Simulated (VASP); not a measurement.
# CaCrF6: equation of state with PBE

CaCrF6:

```xyz
8
Lattice="2.6680 1.5404 4.7177 -2.6680 1.5404 4.7177 0.0000 -3.0807 4.7177" Properties=species:S:1:pos:R:3 pbc="T T T"
Cr    0.0000    0.0000    0.0000
Ca    0.0000    0.0000    7.0765
F    -1.8809   -0.1771    8.3739
F     1.0939   -1.5404    8.3739
F     0.7871    1.7175    8.3739
F     1.8809    0.1771    5.7791
F    -1.0939    1.5404    5.7791
F    -0.7871   -1.7175    5.7791
```

```yaml
Program: VASP 6.6.1
Task: equation of state
Functional: PBE
Potentials_or_basis: VASP PAW PBE potentials, release 64 (Cr_pv, Ca_sv, F)
Cutoff: 520 eV
k_mesh: 6 × 6 × 6
Occupations: fermi-dirac, width 0.05 eV
Spin: collinear spin, ferromagnetic start
Starting_moments: "[3.0, 0.0, 0.0, 0.0, 0.0, 0.0, 0.0, 0.0] μB"
Further_INCAR_settings: ALGO = Normal; EDIFF = 1e-07; NBANDS = 46
```

```json
{"Equilibrium volume": "13.87 Å³/atom", "Bulk modulus at fixed shape and positions": "98 GPa", "Pressure derivative of the bulk modulus": "4.6"}
```

Energy against volume, from the lowest point:
```
volume (Å³/atom)  energy (meV/atom)
          13.669               0.79
          13.960               0.00
          14.250               2.80
          14.541               8.79
          14.832              17.64
          15.123              29.00
```

All runs of the series together: 47 min on 1 thread of AMD EPYC 9R45 96-Core Processor (Zen 5) (shared host).

Caveat: the cell was scaled at fixed shape and fractional positions, which overstates the stiffness of a crystal with free parameters, most of all of layers and chains.
